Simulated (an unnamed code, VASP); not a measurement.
# Al2O3 (glassy Al2O3) in two plane-wave programs

Wanted: the spread between two codes on one cell, functional and k mesh. Of the first pair: The structure shown is the start of the unnamed-code relaxation below; VASP solves that cell, so the two are compared at the walk's first step.

Method: plane waves, with VASP 6.6.1 beside it; PBE, in the unnamed code.

### Step 1. The structure

The cell holds 180 atoms: 72 Al and 108 O. Its edges and angles: a = 12.936 Å, b = 12.538 Å, c = 12.549 Å, α = 90.2°, β = 88.7°, γ = 90.9°. As first built, before any earlier steps moved the atoms or strained the cell (in the runner's words): 180 atoms (72 Al, 108 O) placed at random at 3.05 g/cm^3, melted at 4500 K for 20 ps at fixed volume with the Morse and Coulomb pair potential with partial charges (Pedone, Malavasi, Menziani, Cormack and Segre, J. Phys. Chem. B 110, 11780 (2006)). Quenched from 4500 K to 300 K at 20 K/ps and fixed volume, held 5 ps. The density is a measured one.

### Step 2. The unnamed code: relaxation, PBE

The unnamed code runs on its default PAW (the set named soft_2) files.

The two programs are compared at the cell with which this relaxation starts, whose forces are those of its first step.

input.yaml reads:

```yaml
crystal:
  lattice:
    - [12.93489, -0.10213, 0.14203]
    - [-0.10315, 12.53743, -0.02192]
    - [0.14345, -0.02192, 12.54831]
  atoms:
    - { symbol: Al, position: [0.10808, 0.34487, 0.83625] }
    - { symbol: Al, position: [0.62816, 0.66953, 0.24483] }
    - { symbol: Al, position: [0.87015, 0.3545, 0.75955] }
    - { symbol: Al, position: [0.92753, 0.41412, 0.98482] }
    - { symbol: Al, position: [0.46973, 0.65959, 0.40268] }
    - { symbol: Al, position: [0.22882, 0.57151, 0.77439] }
    - { symbol: Al, position: [0.94894, 0.80466, 0.67877] }
    - { symbol: Al, position: [0.31956, 0.53944, 0.00975] }
    - { symbol: Al, position: [0.53453, 0.65987, 0.95936] }
    - { symbol: Al, position: [0.81442, 0.53231, 0.3229] }
    - { symbol: Al, position: [0.23265, 0.12429, 0.81143] }
    - { symbol: Al, position: [0.30699, 0.93556, 0.12037] }
    - { symbol: Al, position: [0.00433, 0.14294, 0.72912] }
    - { symbol: Al, position: [0.14216, 0.92858, 0.95505] }
    - { symbol: Al, position: [0.43291, 0.24761, 0.78895] }
    - { symbol: Al, position: [0.11532, 0.4091, 0.48837] }
    - { symbol: Al, position: [0.44507, 0.0824, 0.53055] }
    - { symbol: Al, position: [0.51397, 0.40947, 0.97212] }
    - { symbol: Al, position: [0.81485, 0.58377, 0.68603] }
    - { symbol: Al, position: [0.92966, 0.05766, 0.48553] }
    - { symbol: Al, position: [0.67742, 0.53929, 0.84904] }
    - { symbol: Al, position: [0.1066, 0.62743, 0.44246] }
    - { symbol: Al, position: [0.67463, 0.18539, 0.77464] }
    - { symbol: Al, position: [0.78945, 0.15796, 0.59559] }
    - { symbol: Al, position: [0.57209, 0.86051, 0.10669] }
    - { symbol: Al, position: [0.59997, 0.3996, 0.69273] }
    - { symbol: Al, position: [0.18187, 0.76353, 0.63583] }
    - { symbol: Al, position: [0.91235, 0.9427, 0.8865] }
    - { symbol: Al, position: [0.89223, 0.74781, 0.36209] }
    - { symbol: Al, position: [0.41257, 0.14891, 0.1873] }
[... 144 atom lines left out ...]
    - { symbol: O, position: [0.20533, 0.88652, 0.39657] }
    - { symbol: O, position: [0.88042, 0.72733, 0.22414] }
    - { symbol: O, position: [0.46765, 0.84359, 0.20182] }
    - { symbol: O, position: [0.0096, 0.09361, 0.147] }
    - { symbol: O, position: [0.00663, 0.92507, 0.99319] }
    - { symbol: O, position: [0.06923, 0.83965, 0.60681] }
kpoints:
  mp_grid: { grid: [1, 1, 1] }
hamiltonian:
  xc: pbe
scf:
  occupations: { method: gaussian, width: 0.025 }
output:
  forces: true
  eigenvalues: true
  stress: true
relax:
  f_tol: 0.05
  max_steps: 70
```

On the command line:

```bash
dft run input.yaml --threads 4 --pin off --max-ram 8192MiB --backend cpu --events-out ev --progress --plain --runs-dir out
```

Numbers of over 12 decimals in the logs are rounded to 6 here.

The program printed:

```text
Warning: output.stress: scf.convergence.dr2_threshold = 1e-7 eV (the SCF's general default) is looser than the 1.08e-8 eV advised for a printed stress (1e-10 eV for each atom of the cell: 180, of which 108 are counted). What an SCF threshold leaves in a stress goes as its square root, and in the free energy as the threshold itself, and one threshold admits the most on a small cell: [figures from the program's tests c [...]
Engine: dft, aarch64-unknown-linux-gnu
Pseudopotentials: kind: paw
Pseudopotential: Al, paw, valence charge 3, recommended cutoff 420 eV (normal), Al.paw
Pseudopotential: O, paw, valence charge 6, recommended cutoff 420 eV (normal), O.paw
Functional definition: PBE
  parameter kappa = 0.804
  parameter beta = 0.066725
  exchange = pbe_x(kappa = kappa, mu = beta*pi^2/3)
  correlation = pbe_c(beta = beta)
Crystal: 180 atoms, lattice volume = 2034.570 Å³
Basis set: ecut = 420 eV, 39765 PW (Γ), exchange–correlation on 180×180×180 points (8 copies of the dense FFT grid, shifted against one another)
Bands: 612, of which v1, the nominal top of the filled ones, is band 432 counted from 1 (431 counted from 0)
Symmetry: 1 space group operations
Space group: P1 (ITA 1), of the structure as read, at distance tolerance 1.3e-4 Å
k-points: 1
Non-local potential: Al, projectors of the file, l = 0: 2, l = 1: 2, l = 2: 1
Non-local potential: O, projectors of the file, l = 0: 2, l = 1: 2, l = 2: 1
PAW form: soft (Blöchl's): semilocal exchange-correlation on the pseudo side does not see the compensation charge
PAW one-centre angular grid: Al, 110 points (default); XC on 64 Gauss nodes
PAW one-centre angular grid: O, 110 points (default); XC on 64 Gauss nodes
Initial density: superposition of atomic densities (neutral atoms: chi_scale 0, normalization atom), corrected by the library's trained network
Initial wavefunctions: pseudopotential atomic-orbital guess
Functional: x = pbe(κ = 0.804, μ = 0.219515), c = pbe(β = 0.066725)
SCF iter   1: F=—  HF=-100228.668583 eV  |F-HF|=—  |Δ(HF+E_count)|=         —  Δρ=2.35e-3  dr2=1.56e-1  ethr=1.77e-3  ⟨swp⟩=6.0  Hψ=2721  notcnv=0  defer=76
preconditioner: auto → Resta (q_TF=auto, 2.365 Å⁻¹)  ε∞=3.5  [insulator: Δε(μ)=3.371 eV  Ē_g=15.401 eV  σ=0.025 eV  W_gap=1.00  n_scr=460 (ndim 8)  ℏωp=24.2 eV  f_vac=0.038  D(μ)=0.00/eV (n_scr^D=0)  ε∞_Penn≈3.5]
SCF iter   2: F=—  HF=-100228.658548 eV  |F-HF|=—  |Δ(HF+E_count)|=   1.00e-2  Δρ=1.28e-3  dr2=3.61e-2  ethr=1.80e-5  ⟨swp⟩=2.0  Hψ=1143  notcnv=0  defer=173
SCF iter   3: F=—  HF=-100228.665438 eV  |F-HF|=—  |Δ(HF+E_count)|=   6.89e-3  Δρ=5.51e-4  dr2=9.72e-3  ethr=4.18e-6  ⟨swp⟩=2.0  Hψ=781  notcnv=0  defer=173
SCF iter   4: F=—  HF=-100228.665580 eV  |F-HF|=—  |Δ(HF+E_count)|=   1.42e-4  Δρ=1.59e-4  dr2=5.32e-4  ethr=1.13e-6  ⟨swp⟩=2.0  Hψ=788  notcnv=0  defer=173
SCF iter   5: F=—  HF=-100228.665753 eV  |F-HF|=—  |Δ(HF+E_count)|=   1.73e-4  Δρ=1.10e-4  dr2=1.94e-4  ethr=6.15e-8  ⟨swp⟩=2.0  Hψ=955  notcnv=0  defer=173
SCF iter   6: F=-100228.665743 eV  HF=-100228.665737 eV  |F-HF|=6.09e-6  |Δ(HF+E_count)|=   1.63e-5  Δρ=2.32e-5  dr2=1.14e-5  ethr=7.23e-9  ⟨swp⟩=13.0  Hψ=3576  notcnv=0
SCF 1 converged in 6 iterations: F = -100228.665743 eV  dr2 = 1.14e-5
  greatest PAW one-centre occupation: 0.864 electrons in one spin orbital (limit 2), on the O atom at site 170 (counted from 0), in its partial waves of l = 0
relax step   1: F+E_penalty+E_count = -100228.66574311 eV  Δ(F+E_penalty+E_count) = +0.000e0 eV  max|allowed force component| = 2.773e-1 eV/Å  Δτ_max = 0.0000 Å  (6 SCF iters, dr2 threshold 6.25e-5 eV, accepted)
Initial density: handed on by an earlier stage of this run
Initial wavefunctions: those handed on with the density
iter 1 solved again at ethr=1.45e-6 eV; its pass at ethr=3.10e-3 eV (dr2=1.25e-2 eV) is discarded
SCF iter   1: F=—  HF=-100228.708404 eV  |F-HF|=—  |Δ(HF+E_count)|=         —  Δρ=8.63e-4  dr2=1.32e-2  ethr=1.45e-6  ⟨swp⟩=3.0  Hψ=1746  notcnv=0  defer=173
[...]
- { symbol: O, position: [0.448630, 0.532209, 0.965237] }
    - { symbol: O, position: [0.187279, 0.993457, 0.074946] }
    - { symbol: O, position: [0.659851, 0.860079, 0.759153] }
    - { symbol: O, position: [0.785743, 0.246268, 0.480014] }
    - { symbol: O, position: [0.904955, 0.282241, 0.046696] }
    - { symbol: O, position: [0.852943, 0.886864, 0.638730] }
    - { symbol: O, position: [0.305584, 0.176051, 0.090774] }
    - { symbol: O, position: [0.913917, 0.473464, 0.700243] }
    - { symbol: O, position: [0.433204, 0.300826, 0.926936] }
    - { symbol: O, position: [0.994123, 0.280108, 0.778304] }
    - { symbol: O, position: [0.194494, 0.794765, 0.934515] }
    - { symbol: O, position: [0.267687, 0.804822, 0.155782] }
    - { symbol: O, position: [0.990872, 0.388159, 0.434005] }
    - { symbol: O, position: [0.810651, 0.637281, 0.418106] }
    - { symbol: O, position: [0.871318, 0.514321, 0.067093] }
    - { symbol: O, position: [0.381403, 0.013239, 0.420965] }
    - { symbol: O, position: [0.123091, 0.466148, 0.184052] }
    - { symbol: O, position: [0.781857, 0.936531, 0.929038] }
    - { symbol: O, position: [0.359306, 0.678484, 0.315484] }
    - { symbol: O, position: [0.675831, 0.782052, 0.173417] }
    - { symbol: O, position: [0.607176, 0.700692, 0.386199] }
    - { symbol: O, position: [0.072491, 0.674023, 0.096546] }
    - { symbol: O, position: [0.202493, 0.246953, 0.889235] }
    - { symbol: O, position: [0.492286, 0.478024, 0.663196] }
[...]
- { symbol: O, position: [0.942572, 0.541062, 0.262227] }
    - { symbol: O, position: [0.495126, 0.750598, 0.653856] }
    - { symbol: O, position: [0.205810, 0.886689, 0.396677] }
    - { symbol: O, position: [0.880950, 0.727049, 0.225302] }
    - { symbol: O, position: [0.468225, 0.844451, 0.201527] }
    - { symbol: O, position: [0.00946527, 0.093087, 0.147826] }
    - { symbol: O, position: [0.00670436, 0.926052, 0.992557] }
    - { symbol: O, position: [0.068589, 0.839122, 0.606968] }
```

Elapsed: 6.8 min, on 4 threads of Arm Neoverse N1, shared host; peak memory 3.2 GiB.

Reading the cycles: dr2 is the Hartree energy of the density residual (eV), the measure of convergence; HF is the Harris–Foulkes estimate of the energy, which meets the free energy F at convergence.

### Step 3. VASP: single point, PBE, start cell, pair 1

The same cell, functional, mesh and smearing now go to VASP, with its own data sets.

Lines of VASP's logs that name or quote its potential files are left out.

INCAR reads:

```
SYSTEM = Al2O3
PREC = Accurate
ENCUT = 520
EDIFF = 1E-06
NELM = 120
ISMEAR = 0
SIGMA = 0.025
LREAL = Auto
ALGO = Normal
GGA = PE
NBANDS = 558
LORBIT = 11
LWAVE = .FALSE.
LCHARG = .FALSE.
ISIF = 2
LASPH = .TRUE.
GGA_COMPAT = .FALSE.
EFERMI = MIDGAP
```

POSCAR reads:

```
Al2O3
1.0
   12.9348900000     -0.1021300000      0.1420300000
   -0.1031500000     12.5374300000     -0.0219200000
    0.1434500000     -0.0219200000     12.5483100000
Al O
72 108
Direct
    0.1080808058      0.3448688340      0.8362487704
    0.6281570189      0.6695327729      0.2448265158
    0.8701511228      0.3544999170      0.7595511327
    0.9275335180      0.4141212574      0.9848210598
    0.4697274336      0.6595929142      0.4026791567
    0.2288202174      0.5715082048      0.7743933744
    0.9489397150      0.8046620343      0.6787734989
    0.3195577508      0.5394367218      0.0097493340
    0.5345268335      0.6598737058      0.9593599126
    0.8144164242      0.5323064137      0.3229037689
    0.2326514233      0.1242876128      0.8114304558
    0.3069864609      0.9355578439      0.1203672957
    0.0043334167      0.1429419643      0.7291195239
    0.1421567157      0.9285837020      0.9550500455
    0.4329118189      0.2476111120      0.7889461744
    0.1153193022      0.4091015925      0.4883676532
    0.4450669705      0.0824000073      0.5305490019
    0.5139731428      0.4094699607      0.9721210247
    0.8148507029      0.5837686480      0.6860336542
    0.9296637008      0.0576585031      0.4855334096
    0.6774184367      0.5392888084      0.8490392308
    0.1065991957      0.6274320716      0.4424590265
    0.6746327439      0.1853873075      0.7746418124
    0.7894505531      0.1579575637      0.5955891086
    0.5720927239      0.8605086150      0.1066922972
    0.5999700933      0.3996001978      0.6927263898
    0.1818684358      0.7635306152      0.6358311053
    0.9123518492      0.9426980318      0.8865004616
    0.8922299083      0.7478135765      0.3620861024
    0.4125734499      0.1489094405      0.1872974359
[... 144 atom lines left out ...]
    0.2053327533      0.8865184829      0.3965688666
    0.8804227053      0.7273285475      0.2241414665
    0.4676472574      0.8435927187      0.2018177438
    0.0095995138      0.0936079097      0.1469989558
    0.0066292394      0.9250737778      0.9931884107
    0.0692284807      0.8396514786      0.6068126018
```

KPOINTS reads:

```
Automatic mesh
0
Gamma
1 1 1
0 0 0
```

PAW data sets: Al and O (PBE family, release 64).

On the command line:

```bash
export OMP_NUM_THREADS=3
mpirun -np 1 vasp_gam
```

The program printed:

```text
[banner, memory and clock lines left out]
running    1 mpi-ranks, on    1 nodes
[...]
Offloading initialized ...    1 GPUs detected
[...]
LDA part: xc-table for (Slater+PW92), standard interpolation
 POSCAR, INCAR and KPOINTS ok, starting setup
[...]
entering main loop
       N       E                     dE             d eps       ncg     rms          rms(c)
DAV:   1     0.736619083005E+04    0.73662E+04   -0.50388E+05  1124   0.152E+03
DAV:   2    -0.836319332312E+03   -0.82025E+04   -0.78979E+04  1386   0.360E+02
DAV:   3    -0.149980234725E+04   -0.66348E+03   -0.65852E+03  1328   0.107E+02
DAV:   4    -0.151209122707E+04   -0.12289E+02   -0.12241E+02  1312   0.162E+01
[...]
DAV:  18    -0.132225059115E+04    0.15844E-05   -0.19205E-05  1304   0.805E-03    0.934E-03
DAV:  19    -0.132225059042E+04    0.73476E-06   -0.11098E-05  1304   0.662E-03    0.592E-03
DAV:  20    -0.132225059046E+04   -0.39225E-07   -0.29888E-06   952   0.377E-03
   1 F= -.13222506E+04 E0= -.13222506E+04  d E =0.000000E+00
```

Parts of OUTCAR (step 3):

```text
  FREE ENERGIE OF THE ION-ELECTRON SYSTEM (eV)
  ---------------------------------------------------
  free  energy   TOTEN  =     -1322.2505904590 eV

  energy  without entropy=    -1322.2505904590  energy(sigma->0) =    -1322.25059046
```

The run ends at a pressure of -1.82 GPa, with forces up to 0.31 eV/Å.

### Step 4. Differences

Known differences besides the potentials themselves: the cutoff is 420 eV in the unnamed code and 520 eV in VASP (PREC = Accurate, projectors in real space). Total energies have different zeros and are not compared.

Forces on 10 of the 180 atoms, those with the largest forces and the largest differences (eV/Å; atoms numbered as in POSCAR):

| atom | unnamed code x, y, z | VASP x, y, z |
| --- | --- | --- |
| Al13 | 0.087, -0.003, -0.039 | 0.099, 0.021, -0.059 |
| Al20 | -0.108, -0.057, 0.012 | -0.132, -0.033, 0.012 |
| Al27 | 0.042, 0.213, 0.024 | 0.023, 0.199, 0.014 |
| Al47 | 0.137, -0.001, -0.164 | 0.143, 0.000, -0.178 |
| Al51 | -0.049, -0.143, -0.045 | -0.017, -0.135, -0.069 |
| Al55 | -0.277, -0.082, -0.170 | -0.254, -0.072, -0.162 |
| Al70 | 0.248, -0.135, -0.026 | 0.221, -0.117, -0.027 |
| Al72 | 0.201, 0.091, 0.086 | 0.181, 0.089, 0.082 |
| O120 | 0.176, -0.103, 0.055 | 0.181, -0.101, 0.056 |
| O169 | -0.191, -0.013, -0.100 | -0.187, -0.005, -0.094 |

The forces differ by 9.0 meV/Å r.m.s., which is 13.0 % of the r.m.s. force of 0.069 eV/Å (both taken over all components).

### Step 5. The unnamed code: relaxation, PBE

This run makes the geometry at which the two programs are then compared.

The structure compared here is the end of the unnamed-code relaxation.

This is the run of step 2 again, met here at its other cell.

### Step 6. VASP: single point, PBE, relaxed atoms in a fixed cell, pair 2

The same cell, functional, mesh and smearing now go to VASP, with its own data sets.

INCAR: that of step 3 with these lines changed.

```diff
@@ -2,3 +2,3 @@
 PREC = Accurate
-ENCUT = 520
+ENCUT = 600
 EDIFF = 1E-06
```

POSCAR reads:

```
Al2O3
1.0
   12.9348900000     -0.1021300000      0.1420300000
   -0.1031500000     12.5374300000     -0.0219200000
    0.1434500000     -0.0219200000     12.5483100000
Al O
72 108
Direct
    0.1068500000      0.3450600000      0.8360500000
    0.6275800000      0.6677200000      0.2460600000
    0.8711900000      0.3534100000      0.7601100000
    0.9265900000      0.4123100000      0.9865000000
    0.4695200000      0.6596300000      0.4030800000
    0.2284100000      0.5713400000      0.7739100000
    0.9482800000      0.8047600000      0.6785200000
    0.3195500000      0.5410400000      0.0094400000
    0.5336900000      0.6601800000      0.9603000000
    0.8156700000      0.5327400000      0.3225900000
    0.2337800000      0.1257500000      0.8101400000
    0.3057900000      0.9364500000      0.1190800000
    0.0052000000      0.1422100000      0.7285400000
    0.1415000000      0.9300700000      0.9542000000
    0.4348400000      0.2476600000      0.7899200000
    0.1157700000      0.4091000000      0.4883500000
    0.4435000000      0.0814200000      0.5296500000
    0.5136800000      0.4102100000      0.9728400000
    0.8150000000      0.5837100000      0.6878000000
    0.9300400000      0.0570000000      0.4846100000
    0.6773900000      0.5402900000      0.8505700000
    0.1070500000      0.6278200000      0.4400200000
    0.6760100000      0.1855600000      0.7741100000
    0.7914300000      0.1573500000      0.5953800000
    0.5740600000      0.8590900000      0.1087700000
    0.6001100000      0.4009900000      0.6948000000
    0.1807400000      0.7635300000      0.6357000000
    0.9116500000      0.9430600000      0.8866400000
    0.8919700000      0.7485100000      0.3635800000
    0.4119200000      0.1497000000      0.1867500000
[... 144 atom lines left out ...]
    0.2058100000      0.8866900000      0.3966800000
    0.8809500000      0.7270500000      0.2253000000
    0.4682200000      0.8444500000      0.2015300000
    0.0094700000      0.0930900000      0.1478300000
    0.0067000000      0.9260500000      0.9925600000
    0.0685900000      0.8391200000      0.6069700000
```

KPOINTS is that of step 3.

The program printed:

```text
[... set-up lines as in an earlier step ...]
 entering main loop
       N       E                     dE             d eps       ncg     rms          rms(c)
DAV:   1     0.792493824624E+04    0.79249E+04   -0.54513E+05  1116   0.171E+03
DAV:   2    -0.783011944024E+03   -0.87080E+04   -0.83837E+04  1378   0.378E+02
DAV:   3    -0.149948786787E+04   -0.71648E+03   -0.71114E+03  1312   0.113E+02
DAV:   4    -0.151324040854E+04   -0.13753E+02   -0.13693E+02  1312   0.171E+01
[...]
DAV:  17    -0.132265196957E+04    0.63240E-05   -0.10984E-04  1304   0.184E-02    0.124E-02
DAV:  18    -0.132265196895E+04    0.61332E-06   -0.15026E-05  1312   0.706E-03    0.868E-03
DAV:  19    -0.132265196829E+04    0.66602E-06   -0.88731E-06  1288   0.633E-03
   1 F= -.13226520E+04 E0= -.13226520E+04  d E =0.000000E+00
```

Parts of OUTCAR (step 6):

```text
  FREE ENERGIE OF THE ION-ELECTRON SYSTEM (eV)
  ---------------------------------------------------
  free  energy   TOTEN  =     -1322.6519682863 eV

  energy  without entropy=    -1322.6519682863  energy(sigma->0) =    -1322.65196829
```

The run ends at a pressure of -1.44 GPa, with forces up to 0.046 eV/Å.

### Step 7. Comparison

What differs besides the data sets and the points named for the pairs above, as far as they apply: the cutoff is 420 eV in the unnamed code and 600 eV in VASP (PREC = Accurate, projectors in real space). Total energies have different zeros and are not compared.

The two programs side by side:

| quantity | unnamed code | VASP | difference |
| --- | --- | --- | --- |
| pressure (GPa) | -1.11 | -1.44 | +0.34 |
| gap on the k mesh (eV) | 3.310 | 3.300 | +0.011 |

The largest component of a force difference here is 33 meV/Å. A gap on the mesh is an upper bound, since the band edges may lie between its points.

### Step 8. Summary of results

```yaml
r_m_s_force_difference_single_point_pbe_start_cell_pair_1: 9.0 meV/Å
difference_in_gap_on_the_k_mesh_single_point_pbe_relaxed_atoms_in_a_fixed_cell_pair_2: 0.011 eV
r_m_s_force_difference_single_point_pbe_relaxed_atoms_in_a_fixed_cell_pair_2: 8.8 meV/Å
```

The r.m.s. force difference is 9.0 meV/Å (single point, PBE, start cell, pair 1), within the 12 meV/Å picked in this series as the mark of a large difference. Such differences can come from data sets, numerical settings and the points named under the comparisons, not from the functional's error against experiment.

[Lines on the potential files, build, host, timing and source positions are cut from VASP's logs without a mark.]

[Logs are printed without paths, hosts, clocks, repeated set-up lines and the standing remarks that a program may print on its own settings, such as how far it seeks lower states.]

[Hosts, paths, dates, database ids (printed as entryN), source tags and the programs' standing remarks are cut or masked in the printed files.]

[VASP runs that did not converge can be left out without a line of their own.]
